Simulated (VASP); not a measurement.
# Which magnetic order does Fe3PO7 (Grattarolaite) take?, part 3 of 4

Aim: compare collinear orders of Fe3PO7 (Grattarolaite). The start is a cell from a database of measured crystal structures.

VASP 6.6.1, plane waves and PAW; the level of theory is named at each step.

Still holding for the runs below: The magnetic state follows from one typed start and may not be the lowest.

So far. Step 2 (Magnetic order, 11 atoms, start order ferro): The largest moment at the end is 4.37 μB, and the moments of the cell sum to 15.00 μB.

**3. Magnetic order, 22 atoms, start order antiferro q=(1/2,1/2,1/2) (continued)**

Level of this step: PBE, DFT+U (Fe d 4.5 eV), spin-polarised, from moments of both signs; plane waves and PAW (Fe, P, O) (VASP).

Spin density in the ac plane at fractional y = 0.144, with atoms of Fe and O within 0.2 Å of it.

Values in e/Å³, 10 rows by 16 columns, each cell a mean:
```
 0.0  0.0  0.0  0.0  0.0  0.0  0.0  0.0  0.0  0.0  0.0  0.0  0.0  0.0  0.0  0.0
 0.0  0.0  0.0  0.0  0.0  0.0 -0.1 -0.1  0.0  0.0  0.0  0.0  0.0  0.0  0.1  0.1
 0.0  0.0  0.0  0.0  0.0 -0.1 -0.1 -0.1  0.0  0.0  0.0  0.0  0.0  0.1  0.1  0.1
 0.0  0.0  0.0  0.0  0.0 -0.7 -2.2 -0.6  0.0  0.0  0.0  0.0  0.0  0.7  2.2  0.6
 0.3  0.0  0.0  0.0  0.0 -0.3 -3.6 -3.8 -0.3  0.0  0.0  0.0  0.0  0.3  3.6  3.8
 0.6  0.0  0.0  0.0  0.0  0.0 -0.5 -2.0 -0.6  0.0  0.0  0.0  0.0  0.0  0.5  2.0
 0.1  0.0  0.0  0.0  0.0  0.0  0.0 -0.1 -0.1  0.0  0.0  0.0  0.0  0.0  0.0  0.1
 0.0  0.0  0.0  0.0  0.0  0.0  0.0  0.0  0.0  0.0  0.0  0.0  0.0  0.0  0.0  0.0
 0.0  0.0  0.0  0.0  0.0  0.0  0.0  0.0  0.0  0.0  0.0  0.0  0.0  0.0  0.0  0.0
 0.0  0.0  0.0  0.0  0.0  0.0  0.0  0.0  0.0  0.0  0.0  0.0  0.0  0.0  0.0  0.0
```
Columns run along a (10.3 Å), rows up along c (6.5 Å). Atoms in or near the plane, at fractional coordinates: Fe at (0.93, 0.54), Fe at (0.43, 0.54), O at (0.93, 0.83), O at (0.43, 0.83).

Valence density in the ac plane at fractional y = 0.144, with atoms of Fe and O within 0.2 Å of it. It is the smooth field of the valence electrons, not physical close to the nuclei.

Ten even steps from '0' (0.0 e/Å³) to '9' (7.1 e/Å³), each cell a mean:
```
00000000001221000000000012210
00000000002662000000000014641
10000000001697200000000003894
10000000000278300000000001586
20000000000024310000000000134
10000000001111100000000001111
00000000002541000000000014520
00000000002695100000000004882
10000000000388300000000001696
20000000000035310000000000145
10000000000001100000000000011
00000000000000000000000000000
00000000001220000000000002210
00000000001342000000000002441
00000000000244100000000001353
10000000000123100000000000132
00000000000011100000000000011
00000000000100000000000001100
```
Columns run along a (10.3 Å), rows up along c (6.5 Å). Atoms in or near the plane, at fractional coordinates: Fe at (0.93, 0.54), Fe at (0.43, 0.54), O at (0.93, 0.83), O at (0.43, 0.83).

The largest moment at the end is 4.33 μB, and the moments of the cell sum to 0.00 μB.

**4. Magnetic order, 22 atoms, start order antiferro q=(0,1/2,1/2)**

The input, INCAR:

```
SYSTEM = Fe3PO7
PREC = Normal
ENCUT = 480
EDIFF = 1E-06
NELM = 150
ISMEAR = -1
SIGMA = 0.05
LREAL = Auto
ALGO = Normal
GGA = PE
NBANDS = 97
ISPIN = 2
MAGMOM = 4 -4 -4 4 4 -4 0 0 0 0 0 0 0 0 0 0 0 0 0 0 0 0
LDAU = .TRUE.
LDAUTYPE = 2
LDAUL = 2 -1 -1
LDAUU = 4.5 0 0
LDAUJ = 0 0 0
LDAUPRINT = 1
LASPH = .TRUE.
LMAXMIX = 4
LORBIT = 11
LWAVE = .FALSE.
LCHARG = .FALSE.
KPAR = 4
AMIX = 0.2
BMIX = 1E-04
AMIX_MAG = 0.8
BMIX_MAG = 1E-04
```

The input, POSCAR:

```
Fe3PO7
1.0
    4.0030000000      2.3111331276      2.2876666667
   -8.0060000000      4.6222662552      4.5753333334
   -4.0030000000     -2.3111331275      4.5753333334
Fe P O
6 2 14
Direct
    0.5395000000      0.8045000000      0.5395000000
    0.5395000000      0.3045000000      0.5395000000
    0.5395000000      0.1955000000      0.1485000000
    0.5395000000      0.6955000000      0.1485000000
    0.1485000000      0.0000000000      0.5395000000
    0.1485000000      0.5000000000      0.5395000000
    0.0000000000      0.0000000000      0.0000000000
    0.0000000000      0.5000000000      0.0000000000
    0.2289000000      0.0000000000      0.2289000000
    0.2289000000      0.5000000000      0.2289000000
    0.3895000000      0.1886500000      0.3895000000
    0.3895000000      0.6886500000      0.3895000000
    0.3895000000      0.8113500000      0.7668000000
    0.3895000000      0.3113500000      0.7668000000
    0.7668000000      0.0000000000      0.3895000000
    0.7668000000      0.5000000000      0.3895000000
    0.8330000000      0.6555000000      0.8330000000
    0.8330000000      0.1555000000      0.8330000000
    0.8330000000      0.3445000000      0.1440000000
    0.8330000000      0.8445000000      0.1440000000
    0.1440000000      0.0000000000      0.8330000000
    0.1440000000      0.5000000000      0.8330000000
```

The input, KPOINTS:

```
Automatic mesh
0
Gamma
6 3 6
0 0 0
```

PAW data sets: Fe, P and O (PBE family, release 64).

On the command line:

```
mpirun -np 4 vasp_std
```

Log:

```text
[banner, memory and clock lines left out]
running    4 mpi-ranks, on    1 nodes
[...]
LDA part: xc-table for (Slater+PW92), standard interpolation
|                                                                             |
|           W    W    AA    RRRRR   N    N  II  N    N   GGGG   !!!           |
|           W    W   A  A   R    R  NN   N  II  NN   N  G    G  !!!           |
|           W    W  A    A  R    R  N N  N  II  N N  N  G       !!!           |
|           W WW W  AAAAAA  RRRRR   N  N N  II  N  N N  G  GGG   !            |
|           WW  WW  A    A  R   R   N   NN  II  N   NN  G    G                |
|           W    W  A    A  R    R  N    N  II  N    N   GGGG   !!!           |
|                                                                             |
|     Your reciprocal lattice and k-lattice belong to different lattice       |
|     classes:                                                                |
|                                                                             |
|        The reciprocal lattice is simple monoclinic,                         |
|        whereas your k-lattice is rhombohedral (trigonal).                   |
|                                                                             |
|     Results are often still useful ...                                      |
|                                                                             |

 POSCAR, INCAR and KPOINTS ok, starting setup
[...]
entering main loop
       N       E                     dE             d eps       ncg     rms          rms(c)
DAV:   1     0.183872249444E+04    0.18387E+04   -0.59948E+04 21728   0.150E+03
DAV:   2     0.168883747647E+03   -0.16698E+04   -0.14901E+04 23080   0.432E+02
DAV:   3    -0.170582735698E+03   -0.33947E+03   -0.32365E+03 24546   0.223E+02
DAV:   4    -0.195639078334E+03   -0.25056E+02   -0.24764E+02 27064   0.686E+01
[...]
DAV:  21    -0.152601574714E+03    0.10468E-04   -0.74637E-05 31912   0.390E-02    0.246E-02
DAV:  22    -0.152601575154E+03   -0.43979E-06   -0.13423E-05 30600   0.211E-02    0.118E-02
DAV:  23    -0.152601575416E+03   -0.26179E-06   -0.68649E-06 22760   0.222E-02
   1 F= -.15260158E+03 E0= -.15260158E+03  d E =-.108774E-09  mag=    -0.0000
```

Elapsed: 9.2 min, on 4 MPI ranks of Intel Xeon 6975P-C (Granite Rapids), shared host; peak memory 5.4 GiB.

Parts of OUTCAR (step 4):

```text
  Total       11.8687878     11.8271368      9.5321000      0.4677453     -0.6357646     -0.3123487
  in kB       74.8742362     74.6114805     60.1332435      2.9507707     -4.0107202     -1.9704513
  external PRESSURE =      69.8729867 kB  Pullay stress =       0.0000000 kB

 POSITION                                       TOTAL-FORCE (eV/Angst)
 -----------------------------------------------------------------------------------
     -6.44083      3.71861      7.38344         0.130967      0.012027      0.115829
     -2.43783      1.40748      5.09578         0.130967      0.012027      0.115829
     -0.00000      1.80731      2.80811         0.220649     -0.102747      0.356972
     -4.00300      4.11844      5.09578         0.220649     -0.102747      0.356972
     -1.56517     -0.90365      2.80811        -0.019134      0.184856      0.207973
     -5.56817      1.40748      5.09578        -0.019134      0.184856      0.207973
      0.00000      0.00000      0.00000         0.045889     -0.025278      0.356881
     -4.00300      2.31113      2.28767         0.045889     -0.025278      0.356881
      0.00000      0.00000      1.57094        -0.000513      0.002640      0.707459
     -4.00300      2.31113      3.85861        -0.000513      0.002640      0.707459
     -1.51033      0.87199      3.53628        -0.082370     -0.271029     -0.171872
     -5.51333      3.18312      5.82394        -0.082370     -0.271029     -0.171872
     -8.00600      2.87829      8.11161         0.016961     -0.038941     -0.146100
     -4.00300      0.56715      5.82394         0.016961     -0.038941     -0.146100
[...]
-----------------------------------------------------------------------------------
    total drift:                                0.041660      0.015651      0.067036

  FREE ENERGIE OF THE ION-ELECTRON SYSTEM (eV)
  ---------------------------------------------------
  free  energy   TOTEN  =      -152.6015754160 eV

  energy  without entropy=     -152.6015754158  energy(sigma->0) =     -152.60157542

 magnetization (x)
# of ion       s       p       d       tot
------------------------------------------
    1        0.023   0.054   4.233   4.309
    2       -0.023  -0.054  -4.233  -4.309
    3       -0.022  -0.051  -4.224  -4.297
    4        0.022   0.051   4.224   4.297
    5        0.021   0.050   4.216   4.287
    6       -0.021  -0.050  -4.216  -4.287
    7        0.003   0.007   0.000   0.009
    8       -0.003  -0.007   0.000  -0.009
    9        0.005   0.042   0.000   0.047
   10       -0.005  -0.042   0.000  -0.047
   11       -0.005  -0.094   0.000  -0.098
   12        0.005   0.094   0.000   0.098
   13        0.016   0.318   0.000   0.334
[...]
--------------------------------------------------
tot          0.000   0.000   0.000   0.000

[... 3 further parts left out ...]
[key lines of the parts left out:]
E-fermi :   3.0988
```

The largest moment at the end is 4.31 μB, and the moments of the cell sum to 0.00 μB.

**5. Magnetic order, 22 atoms, start order antiferro q=(0,1/2,1/2) (run 2)**

INCAR: that of step 4 with these lines changed.

```diff
@@ -12,3 +12,3 @@
 ISPIN = 2
-MAGMOM = 4 -4 -4 4 4 -4 0 0 0 0 0 0 0 0 0 0 0 0 0 0 0 0
+MAGMOM = 4 -4 4 -4 4 -4 0 0 0 0 0 0 0 0 0 0 0 0 0 0 0 0
 LDAU = .TRUE.
```

POSCAR is that of step 4.

KPOINTS is that of step 4.

On the command line:

```
mpirun -np 4 vasp_std
```

Log:

```text
[banner, memory and clock lines left out]
running    4 mpi-ranks, on    1 nodes
[...]
LDA part: xc-table for (Slater+PW92), standard interpolation
 [... a notice as in an earlier step ...]

 POSCAR, INCAR and KPOINTS ok, starting setup
[...]
entering main loop
       N       E                     dE             d eps       ncg     rms          rms(c)
DAV:   1     0.183716166723E+04    0.18372E+04   -0.59897E+04 15520   0.150E+03
DAV:   2     0.171119077984E+03   -0.16660E+04   -0.14894E+04 16353   0.433E+02
DAV:   3    -0.170236247903E+03   -0.34136E+03   -0.32492E+03 17481   0.223E+02
DAV:   4    -0.195671454856E+03   -0.25435E+02   -0.25128E+02 19320   0.688E+01
[...]
DAV:  20    -0.152736716738E+03   -0.63346E-05   -0.11456E-04 23256   0.127E-01    0.515E-02
DAV:  21    -0.152736713894E+03    0.28438E-05   -0.57330E-05 18672   0.353E-02    0.140E-02
DAV:  22    -0.152736714048E+03   -0.15398E-06   -0.36859E-06 13600   0.122E-02
   1 F= -.15273671E+03 E0= -.15273671E+03  d E =-.688561E-10  mag=    -0.0000
```

Wall time 6 min (4 MPI ranks); peak memory 4.1 GiB; 23 min of CPU time.

OUTCAR, selected parts (step 5):

```text
  Total       12.0091737     11.8398162      8.4683514      0.1466678      0.3612146      0.6256316
  in kB       75.7598602     74.6914690     53.4225866      0.9252540      2.2787221      3.9467966
  external PRESSURE =      67.9579719 kB  Pullay stress =       0.0000000 kB

 POSITION                                       TOTAL-FORCE (eV/Angst)
 -----------------------------------------------------------------------------------
     -6.44083      3.71861      7.38344         0.091222     -0.112642     -0.187883
     -2.43783      1.40748      5.09578         0.091222     -0.112642     -0.187883
     -0.00000      1.80731      2.80811        -0.051940      0.135322     -0.187883
     -4.00300      4.11844      5.09578        -0.051940      0.135322     -0.187883
     -1.56517     -0.90365      2.80811         0.143933      0.083100      0.136536
     -5.56817      1.40748      5.09578         0.143933      0.083100      0.136536
      0.00000      0.00000      0.00000        -0.014200     -0.008198      0.352283
     -4.00300      2.31113      2.28767        -0.014200     -0.008198      0.352283
      0.00000      0.00000      1.57094         0.006032      0.003483      0.753522
     -4.00300      2.31113      3.85861         0.006032      0.003483      0.753522
     -1.51033      0.87199      3.53628        -0.215595      0.083936      0.206143
     -5.51333      3.18312      5.82394        -0.215595      0.083936      0.206143
     -8.00600      2.87829      8.11161        -0.035107     -0.228679      0.206143
     -4.00300      0.56715      5.82394        -0.035107     -0.228679      0.206143
[...]
-----------------------------------------------------------------------------------
    total drift:                                0.037511      0.022091      0.067389

  FREE ENERGIE OF THE ION-ELECTRON SYSTEM (eV)
  ---------------------------------------------------
  free  energy   TOTEN  =      -152.7367140480 eV

  energy  without entropy=     -152.7367140480  energy(sigma->0) =     -152.73671405

 magnetization (x)
# of ion       s       p       d       tot
------------------------------------------
    1        0.019   0.047   4.208   4.274
    2       -0.019  -0.047  -4.208  -4.274
    3        0.019   0.047   4.208   4.274
    4       -0.019  -0.047  -4.208  -4.274
    5        0.023   0.053   4.229   4.305
    6       -0.023  -0.053  -4.229  -4.305
    7       -0.002  -0.003   0.000  -0.005
    8        0.002   0.003   0.000   0.005
    9        0.012   0.101   0.000   0.113
   10       -0.012  -0.101   0.000  -0.113
   11        0.006   0.109   0.000   0.114
   12       -0.006  -0.109   0.000  -0.114
   13        0.006   0.109   0.000   0.114
[...]
--------------------------------------------------
tot          0.000   0.000  -0.000  -0.000

[... 1 part as in an earlier step ...]

[... 2 further parts left out ...]
[key lines of the parts left out:]
E-fermi :   3.0890
```

The largest moment at the end is 4.30 μB, and the moments of the cell sum to 0.00 μB.

(Part 3 of 4 ends here.)

[Lines on the potential files, build, host, timing and source positions are cut from VASP's logs without a mark.]

[Logs are printed without paths, hosts, clocks, repeated set-up lines and the standing remarks that a program may print on its own settings, such as how far it seeks lower states.]

[Hosts, paths, dates, database ids (printed as entryN), source tags and the programs' standing remarks are cut or masked in the printed files.]

[Runs that stopped without an error message from VASP are left out.]

[In band tables of VASP the shares of atoms and orbitals are scaled to a sum of 1 inside the atoms' spheres.]
